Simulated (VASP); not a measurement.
# ZrPbO3 under strain, part 4 of 4

Aim: follow the gap and pressure of ZrPbO3 through compression, expansion and shear. All runs use LDA. Left out of this account: 1 further run (self-consistent run: a reference on another mesh). The start is a computed cell from the Materials Project.

VASP 6.6.1; LDA; plane waves and PAW (Zr_sv, Pb_d, O).

Still holding for the runs below: Spin-orbit coupling is off here; with elements this heavy it splits and shifts levels by tenths of an eV or more.

So far, least gap on mesh and path (eV): step 2 (bands, cell as listed) 2.17; step 3 (cell volume +4.0 %) 2.06; step 4 (cell volume +8.0 %) 1.95; step 5 (bands, sheared, principal strains -2.7, -0.6, +3.4 %) 1.97; step 6 (cell volume -4.0 %) 2.29.

### Step 7. Bands, volume times 0.92

The cell is scaled evenly once more. A prediction first. A parabola through the 4 pressures of evenly scaled cells so far, P = -10.79 -132.4 t +293 t² GPa with t = ln(V/V₁) and V₁ the volume at scale 1, gives 2.28 GPa at t = -0.0834. A straight line through the gaps, 2.169 -2.84 t eV, gives 2.41 eV.

INCAR

```
SYSTEM = ZrPbO3
PREC = Accurate
ENCUT = 520
EDIFF = 1E-06
NELM = 100
ISMEAR = -1
SIGMA = 0.05
LREAL = .FALSE.
ALGO = Normal
GGA = CA
NBANDS = 37
LASPH = .TRUE.
LORBIT = 11
LWAVE = .FALSE.
LCHARG = .FALSE.
KPAR = 4
```

POSCAR

```
ZrPbO3
1.0
    4.0935612061      0.0000000000      0.0000000000
    0.0000000000      4.0935612061      0.0000000000
    0.0000000000      0.0000000000      4.0935612061
Zr Pb O
1 1 3
Direct
    0.0000000000      0.0000000000      0.0000000000
    0.5000000000      0.5000000000      0.5000000000
    0.5000000000      0.0000000000      0.0000000000
    0.0000000000      0.0000000000      0.5000000000
    0.0000000000      0.5000000000      0.0000000000
```

KPOINTS

```
Automatic mesh
0
Gamma
6 6 6
0 0 0
```

KPOINTS_OPT

```
Line mode
16
Line-mode
Reciprocal
  0.00000000   0.00000000   0.00000000 GAMMA
  0.00000000   0.50000000   0.00000000 X

  0.00000000   0.50000000   0.00000000 X
  0.50000000   0.50000000   0.00000000 M

  0.50000000   0.50000000   0.00000000 M
  0.00000000   0.00000000   0.00000000 GAMMA

  0.00000000   0.00000000   0.00000000 GAMMA
  0.50000000   0.50000000   0.50000000 R

  0.50000000   0.50000000   0.50000000 R
  0.00000000   0.50000000   0.00000000 X

  0.50000000   0.50000000   0.00000000 M
  0.50000000   0.50000000   0.50000000 R
```

Potentials, in the order of the species: Zr_sv, Pb_d and O (LDA family, release 64).

Started as:

```console
> mpirun -np 4 vasp_std
```

Output:

```text
[... set-up lines as in an earlier step ...]
 entering main loop
       N       E                     dE             d eps       ncg     rms          rms(c)
DAV:   1     0.504748143742E+03    0.50475E+03   -0.22020E+04  1493   0.137E+03
DAV:   2     0.462415681501E+01   -0.50012E+03   -0.45445E+03  1615   0.406E+02
DAV:   3    -0.483996859569E+02   -0.53024E+02   -0.51643E+02  1715   0.136E+02
DAV:   4    -0.512223592764E+02   -0.28227E+01   -0.28042E+01  2316   0.275E+01
DAV:   5    -0.512925378152E+02   -0.70179E-01   -0.70076E-01  1949   0.369E+00    0.330E+01
DAV:   6    -0.435269071599E+02    0.77656E+01   -0.24146E+01  2035   0.330E+01    0.121E+01
DAV:   7    -0.432714003663E+02    0.25551E+00   -0.23913E+00  1682   0.849E+00    0.110E+01
DAV:   8    -0.432385386254E+02    0.32862E-01   -0.88212E-01  2033   0.781E+00    0.769E+00
DAV:   9    -0.431513701082E+02    0.87169E-01   -0.18588E-01  1990   0.314E+00    0.318E-01
DAV:  10    -0.431519085192E+02   -0.53841E-03   -0.89280E-03  2212   0.887E-01    0.605E-01
DAV:  11    -0.431515231458E+02    0.38537E-03   -0.15819E-03  2142   0.399E-01    0.278E-02
DAV:  12    -0.431515230313E+02    0.11447E-06   -0.61810E-05  2030   0.536E-02    0.730E-03
DAV:  13    -0.431515232318E+02   -0.20052E-06   -0.29715E-06  1652   0.154E-02
   1 F= -.43151523E+02 E0= -.43151523E+02  d E =-.170507E-10
 Start KPOINTS_OPT (optional k-point list driver)
k-point batch [1-20\96]
       N       E                     dE             ncg
DAV:   1     0.491939758136E+04   -0.78401E+04     1480
DAV:   2    -0.465220633696E+04   -0.95716E+04     1582
DAV:   3    -0.568488834404E+04   -0.10327E+04     1791
DAV:   4    -0.573806566701E+04   -0.53177E+02     2178
DAV:   5    -0.573967826225E+04   -0.16126E+01     2005
DAV:   6    -0.573971786944E+04   -0.39607E-01     1996
DAV:   7    -0.573971897916E+04   -0.11097E-02     1960
DAV:   8    -0.573971899895E+04   -0.19789E-04     1825
DAV:   9    -0.573971899928E+04   -0.33750E-06     1226
[...]
k-point batch [81-96\96]
       N       E                     dE             ncg
DAV:   1     0.819036312892E+04   -0.21028E+05     1200
DAV:   2     0.466380283571E+03   -0.77240E+04     1247
DAV:   3    -0.412427766591E+03   -0.87881E+03     1365
DAV:   4    -0.467815039849E+03   -0.55387E+02     1876
DAV:   5    -0.468879312890E+03   -0.10643E+01     1473
DAV:   6    -0.468912333213E+03   -0.33020E-01     1749
DAV:   7    -0.468912937100E+03   -0.60389E-03     1510
DAV:   8    -0.468912953623E+03   -0.16523E-04     1697
DAV:   9    -0.468912953830E+03   -0.20688E-06      970
```

Wall time 88 s (4 MPI ranks of AMD EPYC 7R43, shared host); peak memory 0.71 GiB; 5.8 min of CPU time.

From OUTCAR (step 7):

```text
   ENCUT  =  520.0 eV  38.22 Ry    6.18 a.u.   7.61  7.61  7.61*2*pi/ulx,y,z

   NELECT =      44.0000    total number of electrons

 E-fermi :   6.7808

 k-point     1 :       0.0000    0.0000    0.0000
  band No.  band energies     occupation
    ...
     18       4.4997      2.00000
     19       4.4997      2.00000
     20       5.2777      2.00000
     21       5.2777      2.00000
     22       5.2777      2.00000
     23       9.3454      0.00000
     24       9.3454      0.00000
     25       9.3454      0.00000
     26      12.2819      0.00000
     27      12.2819      0.00000
    ...

  Total        1.1034253      1.1034253      1.1034253      0.0000000      0.0000000      0.0000000
  in kB       25.7720907     25.7720907     25.7720907      0.0000000      0.0000000      0.0000000
  external PRESSURE =      25.7720907 kB  Pullay stress =       0.0000000 kB

 POSITION                                       TOTAL-FORCE (eV/Angst)
 -----------------------------------------------------------------------------------
      0.00000      0.00000      0.00000         0.000000      0.000000      0.000000
      2.04678      2.04678      2.04678         0.000000      0.000000      0.000000
      2.04678      0.00000      0.00000         0.000000      0.000000      0.000000
      0.00000      0.00000      2.04678         0.000000      0.000000      0.000000
      0.00000      2.04678      0.00000         0.000000      0.000000      0.000000
 -----------------------------------------------------------------------------------
    total drift:                                0.000000     -0.000000      0.000000

  FREE ENERGIE OF THE ION-ELECTRON SYSTEM (eV)
  ---------------------------------------------------
  free  energy   TOTEN  =       -43.1515232318 eV

  energy  without entropy=      -43.1515232318  energy(sigma->0) =      -43.15152323

[... 3 parts as in an earlier step ...]

[... 13 further parts left out ...]
```

Numbers from this step:

| Property | Result |
| --- | --- |
| free energy (TOTEN) | -43.15 eV |
| Fermi energy | 6.781 eV |
| pressure | 2.577 GPa |
| least gap on mesh and path | 2.343 eV |
| least direct gap on mesh and path | 2.343 eV |
| valence top at k | 0.5, 0, 0 |

The electronic bands at the labelled points (eV, zero at the valence-band top; v1 is the highest filled band, c1 the lowest empty one):

| point | v4 | v3 | v2 | v1 | c1 | c2 | c3 | c4 |
| --- | --- | --- | --- | --- | --- | --- | --- | --- |
| Γ | -1.17 | -0.39 | -0.39 | -0.39 | 3.67 | 3.67 | 3.67 | 6.61 |
| 0.47 of the way | -1.29 | -1.15 | -0.45 | -0.45 | 3.69 | 4.49 | 4.62 | 4.62 |
| X | -1.42 | -0.45 | -0.45 | 0.00 | 2.34 | 3.72 | 5.16 | 5.16 |
| 0.47 of the way | -1.84 | -0.85 | -0.63 | -0.47 | 3.38 | 4.75 | 4.86 | 4.87 |
| M | -2.28 | -1.61 | -0.73 | -0.07 | 4.29 | 4.51 | 4.51 | 6.07 |
| 0.47 of the way | -1.86 | -0.73 | -0.66 | -0.61 | 3.87 | 4.68 | 5.04 | 5.07 |
| Γ | -1.17 | -0.39 | -0.39 | -0.39 | 3.67 | 3.67 | 3.67 | 6.61 |
| 0.53 of the way | -1.46 | -0.84 | -0.84 | -0.61 | 3.09 | 5.34 | 5.34 | 5.91 |
| R | -3.62 | -0.10 | -0.10 | -0.10 | 5.78 | 5.78 | 5.78 | 7.50 |
| 0.47 of the way | -2.16 | -0.76 | -0.71 | -0.45 | 4.05 | 4.17 | 5.79 | 6.05 |
| X | -1.42 | -0.45 | -0.45 | 0.00 | 2.34 | 3.72 | 5.16 | 5.16 |
| jump to M | -2.28 | -1.61 | -0.73 | -0.07 | 4.29 | 4.51 | 4.51 | 6.07 |
| 0.47 of the way | -2.25 | -0.75 | -0.75 | -0.09 | 4.78 | 4.78 | 5.12 | 6.69 |
| R | -3.62 | -0.10 | -0.10 | -0.10 | 5.78 | 5.78 | 5.78 | 7.50 |

Of the projections kept (Zr, Pb, O), the largest for each band there; the rest of the weight can lie on other orbitals:

```
point      v4      v3      v2      v1       c1       c2       c3       c4
    Γ  O 1.00  O 0.93  O 0.93  O 0.93  Zr 0.99  Zr 0.99  Zr 0.99  Pb 0.69
    X  O 0.97  O 0.94  O 0.94  O 0.76  Pb 0.78  Zr 1.00  Pb 0.40  Pb 0.40
    M  O 0.78  O 0.49  O 0.89  O 1.00  Pb 1.00  Pb 0.51  Pb 0.51  Zr 0.76
    Γ  O 1.00  O 0.93  O 0.93  O 0.93  Zr 0.99  Zr 0.99  Zr 0.99  Pb 0.69
    R  O 0.75  O 1.00  O 1.00  O 1.00  Pb 0.58  Pb 0.58  Pb 0.58  Zr 0.74
    X  O 0.97  O 0.94  O 0.94  O 0.76  Pb 0.78  Zr 1.00  Pb 0.40  Pb 0.40
```

The gap is 2.34 eV, direct at X. That is +0.18 eV from the cell as listed. The pressure is 2.58 GPa. The parabola predicted 2.28 GPa, -0.29 GPa off. The line predicted a gap of 2.41 eV, +0.06 eV off, so the trend bends or another valley takes over.

### Step 8. Bands, atoms displaced by up to 0.08 Å

The atoms are moved off their sites at random, as a crude picture of disorder.

INCAR is that of step 7.

POSCAR

```
ZrPbO3
1.0
    4.2089330000      0.0000000000      0.0000000000
    0.0000000000      4.2089330000      0.0000000000
    0.0000000000      0.0000000000      4.2089330000
Zr Pb O
1 1 3
Direct
   -0.0006150000      0.0004190000      0.0008420000
    0.4964660000      0.5046210000      0.5046540000
    0.4919600000     -0.0011980000      0.0024560000
    0.0108310000      0.0091920000      0.4891450000
    0.0001100000      0.5032170000      0.0090990000
```

KPOINTS is that of step 7.

KPOINTS_OPT is that of step 7.

Started as:

```console
> mpirun -np 4 vasp_std
```

Output:

```text
[... set-up lines as in an earlier step ...]
 entering main loop
       N       E                     dE             d eps       ncg     rms          rms(c)
DAV:   1     0.497081067630E+03    0.49708E+03   -0.21901E+04  8301   0.135E+03
DAV:   2     0.416721492636E+01   -0.49291E+03   -0.44894E+03  8988   0.393E+02
DAV:   3    -0.485059367904E+02   -0.52673E+02   -0.51180E+02  9700   0.135E+02
DAV:   4    -0.513005960465E+02   -0.27947E+01   -0.27768E+01 13315   0.274E+01
DAV:   5    -0.513727967568E+02   -0.72201E-01   -0.72114E-01 10800   0.378E+00    0.282E+01
DAV:   6    -0.434844833390E+02    0.78883E+01   -0.26466E+01 11206   0.323E+01    0.104E+01
DAV:   7    -0.431014832742E+02    0.38300E+00   -0.27545E+00 10217   0.930E+00    0.923E+00
DAV:   8    -0.430434084052E+02    0.58075E-01   -0.10533E+00 10904   0.912E+00    0.667E+00
DAV:   9    -0.429525151607E+02    0.90893E-01   -0.17517E-01 10804   0.327E+00    0.403E-01
DAV:  10    -0.429535743706E+02   -0.10592E-02   -0.17005E-02 12091   0.103E+00    0.711E-01
DAV:  11    -0.429524922000E+02    0.10822E-02   -0.42508E-03 11363   0.552E-01    0.730E-02
DAV:  12    -0.429524892890E+02    0.29110E-05   -0.10629E-04 10381   0.593E-02    0.161E-02
DAV:  13    -0.429524892745E+02    0.14503E-07   -0.46435E-06 11309   0.167E-02
   1 F= -.42952489E+02 E0= -.42952489E+02  d E =-.653564E-10
 Start KPOINTS_OPT (optional k-point list driver)
k-point batch [1-96\96]
       N       E                     dE             ncg
DAV:   1     0.202144614553E+05   -0.79850E+05     7141
DAV:   2    -0.252304356724E+05   -0.45445E+05     7659
DAV:   3    -0.302701752046E+05   -0.50397E+04     8331
DAV:   4    -0.305683399946E+05   -0.29816E+03    11254
DAV:   5    -0.305756484907E+05   -0.73085E+01     9333
DAV:   6    -0.305758315915E+05   -0.18310E+00    10034
DAV:   7    -0.305758356881E+05   -0.40966E-02     9368
DAV:   8    -0.305758357643E+05   -0.76197E-04     9272
DAV:   9    -0.305758357657E+05   -0.14296E-05     5857
DAV:  10    -0.305758357660E+05   -0.33510E-06     5152
```

Wall time 3 min (4 MPI ranks); peak memory 1.9 GiB.

Parts of OUTCAR (step 8):

```text
   NELECT =      44.0000    total number of electrons

 E-fermi :   5.8928

 k-point     1 :       0.0000    0.0000    0.0000
  band No.  band energies     occupation
    ...
     18       3.8192      2.00000
     19       3.8313      2.00000
     20       4.3058      2.00000
     21       4.3263      2.00000
     22       4.3336      2.00000
     23       8.2899      0.00000
     24       8.3010      0.00000
     25       8.3187      0.00000
     26      10.8196      0.00000
     27      10.8461      0.00000
    ...

  Total       -4.9130026     -4.9737797     -4.8717851     -0.0086256      0.0039906     -0.0206658
  in kB     -105.5702483   -106.8762208   -104.6845680     -0.1853453      0.0857504     -0.4440648
  external PRESSURE =    -105.7103457 kB  Pullay stress =       0.0000000 kB

 POSITION                                       TOTAL-FORCE (eV/Angst)
 -----------------------------------------------------------------------------------
      4.20634      0.00176      0.00354        -0.165341      0.096149     -0.193617
      2.08959      2.12392      2.12405        -0.149370     -0.029203     -0.100661
      2.07063      4.20389      0.01034         0.523079     -0.007244     -0.208876
      0.04559      0.03869      2.05878        -0.116240     -0.030000      0.726511
      0.00046      2.11801      0.03830        -0.092127     -0.029702     -0.223357
 -----------------------------------------------------------------------------------
    total drift:                               -0.000311     -0.000037      0.000039

  FREE ENERGIE OF THE ION-ELECTRON SYSTEM (eV)
  ---------------------------------------------------
  free  energy   TOTEN  =       -42.9524892745 eV

  energy  without entropy=      -42.9524892745  energy(sigma->0) =      -42.95248927

[... 5 parts as in an earlier step ...]

[... 12 further parts left out ...]
```

This step gave:

| Item | Value |
| --- | --- |
| irreducible k-points | 112 |
| symmetry operations | 1 |
| free energy (TOTEN) | -42.95 eV |
| Fermi energy | 5.893 eV |
| pressure | -10.57 GPa |
| least gap on mesh and path | 2.162 eV |
| least direct gap on mesh and path | 2.303 eV |
| valence top at k | 0.5, 0.5, 0 |

Electronic bands along the path, in eV, zero at the valence-band top; v1 is the highest filled band, c1 the lowest empty one:

```
          point     v4     v3     v2     v1    c1    c2    c3    c4
              Γ  -0.96  -0.48  -0.46  -0.46  3.50  3.51  3.53  6.03
0.53 of the way  -1.08  -0.99  -0.51  -0.51  3.55  3.73  4.49  4.51
              X  -1.19  -0.50  -0.49  -0.14  2.17  3.58  4.79  4.80
0.47 of the way  -1.63  -0.81  -0.72  -0.44  3.11  4.45  4.49  4.57
              M  -1.95  -1.68  -0.86   0.00  4.05  4.11  4.14  5.63
0.53 of the way  -1.49  -0.72  -0.68  -0.63  3.72  4.27  4.41  4.93
              Γ  -0.96  -0.48  -0.46  -0.46  3.50  3.51  3.53  6.03
0.53 of the way  -1.46  -0.69  -0.69  -0.46  2.90  4.86  4.93  5.48
              R  -3.52  -0.02  -0.02  -0.02  5.31  5.31  5.32  6.82
0.47 of the way  -2.11  -0.63  -0.56  -0.32  3.74  3.88  5.32  5.61
              X  -1.19  -0.50  -0.49  -0.14  2.17  3.58  4.79  4.80
      jump to M  -1.95  -1.68  -0.86   0.00  4.05  4.11  4.14  5.63
0.47 of the way  -2.23  -0.61  -0.60  -0.01  4.40  4.42  4.75  6.15
              R  -3.52  -0.02  -0.02  -0.02  5.31  5.31  5.32  6.82
```

Of the projections kept (Zr, Pb, O), the largest for each band there; the rest of the weight can lie on other orbitals:

| point | v4 | v3 | v2 | v1 | c1 | c2 | c3 | c4 |
| --- | --- | --- | --- | --- | --- | --- | --- | --- |
| Γ | O 1.00 | O 0.93 | O 0.94 | O 0.94 | Zr 0.99 | Zr 0.99 | Zr 0.98 | Pb 0.68 |
| X | O 0.98 | O 0.95 | O 0.95 | O 0.79 | Pb 0.77 | Zr 1.00 | Pb 0.40 | Pb 0.40 |
| M | O 0.80 | O 0.54 | O 0.90 | O 1.00 | Pb 0.99 | Pb 0.50 | Pb 0.51 | Zr 0.76 |
| Γ | O 1.00 | O 0.93 | O 0.94 | O 0.94 | Zr 0.99 | Zr 0.99 | Zr 0.98 | Pb 0.68 |
| R | O 0.76 | O 1.00 | O 1.00 | O 1.00 | Pb 0.58 | Pb 0.58 | Pb 0.58 | Zr 0.75 |
| X | O 0.98 | O 0.95 | O 0.95 | O 0.79 | Pb 0.77 | Zr 1.00 | Pb 0.40 | Pb 0.40 |

Force by atom:

| atom | x (eV/Å) | y (eV/Å) | z (eV/Å) | size |
| --- | --- | --- | --- | --- |
| Zr1 | -0.165 | 0.096 | -0.194 | 0.272 |
| Pb2 | -0.149 | -0.029 | -0.101 | 0.182 |
| O3 | 0.523 | -0.007 | -0.209 | 0.563 |
| O4 | -0.116 | -0.030 | 0.727 | 0.736 |
| O5 | -0.092 | -0.030 | -0.223 | 0.243 |

The gap is 2.16 eV, indirect. That is -0.00 eV from the cell as listed. The pressure is -10.57 GPa, and the symmetry operations fall from 48 to 1.

### Step 9. Side by side

| cell | mesh | pressure (GPa) | gap (eV) | direct gap (eV) |
| --- | --- | --- | --- | --- |
| cell as listed | 6×6×6 | -10.81 | 2.166 | 2.307 |
| volume times 1.04 | 6×6×6 | -15.51 | 2.055 | 2.279 |
| volume times 1.08 | 6×6×6 | -19.25 | 1.952 | 2.245 |
| sheared, principal strains -2.7, -0.6, +3.4 % | 6×6×6 | -10.57 | 1.968 | 2.123 |
| volume times 0.96 | 6×6×6 | -4.89 | 2.287 | 2.329 |
| volume times 0.92 | 6×6×6 | 2.58 | 2.343 | 2.343 |
| atoms displaced by up to 0.08 Å | 6×6×6 | -10.57 | 2.162 | 2.303 |

### Step 10. Results

```json
{
 "gap, cell as listed": "2.166 eV",
 "gap, volume times 1.04": "2.055 eV",
 "gap, volume times 1.08": "1.952 eV",
 "gap, sheared, principal strains -2.7, -0.6, +3.4 %": "1.968 eV",
 "gap, volume times 0.96": "2.287 eV",
 "gap, volume times 0.92": "2.343 eV",
 "gap, atoms displaced by up to 0.08 Å": "2.162 eV",
 "bulk modulus at the listed volume, shape and positions held": "134 GPa",
 "volume deformation potential of the gap": "-2.89 eV"
}
```

What this shows: At the listed volume the gap of ZrPbO3 changes by -2.89 eV per unit of ln V, its volume deformation potential under even scaling; divided by the bulk modulus that is +22 meV/GPa. The band edges move to other points at some volumes, which this slope leaves out. The slope of pressure against ln V at the listed volume gives a bulk modulus of 134 GPa at fixed shape and positions (not that of equilibrium, since the cell bears -10.8 GPa there). With sheared, principal strains -2.7, -0.6, +3.4 %, the least gap on mesh and path moves by -0.20 eV. With atoms displaced by up to 0.08 Å, the least gap on mesh and path moves by -0.00 eV. Spin-orbit coupling is left out, and with elements this heavy it would split and shift bands near the edges, and it can change the kind of a small gap.

[Lines on the potential files, build, host, timing and source positions are cut from VASP's logs without a mark.]

[Logs are printed without paths, hosts, clocks, repeated set-up lines and the standing remarks that a program may print on its own settings, such as how far it seeks lower states.]

[Hosts, paths, dates, database ids (printed as entryN), source tags and the programs' standing remarks are cut or masked in the printed files.]

[A measured line is paired with the nearest computed mode of its activity, which favours agreement.]

[In band tables of VASP the shares of atoms and orbitals are scaled to a sum of 1 inside the atoms' spheres.]
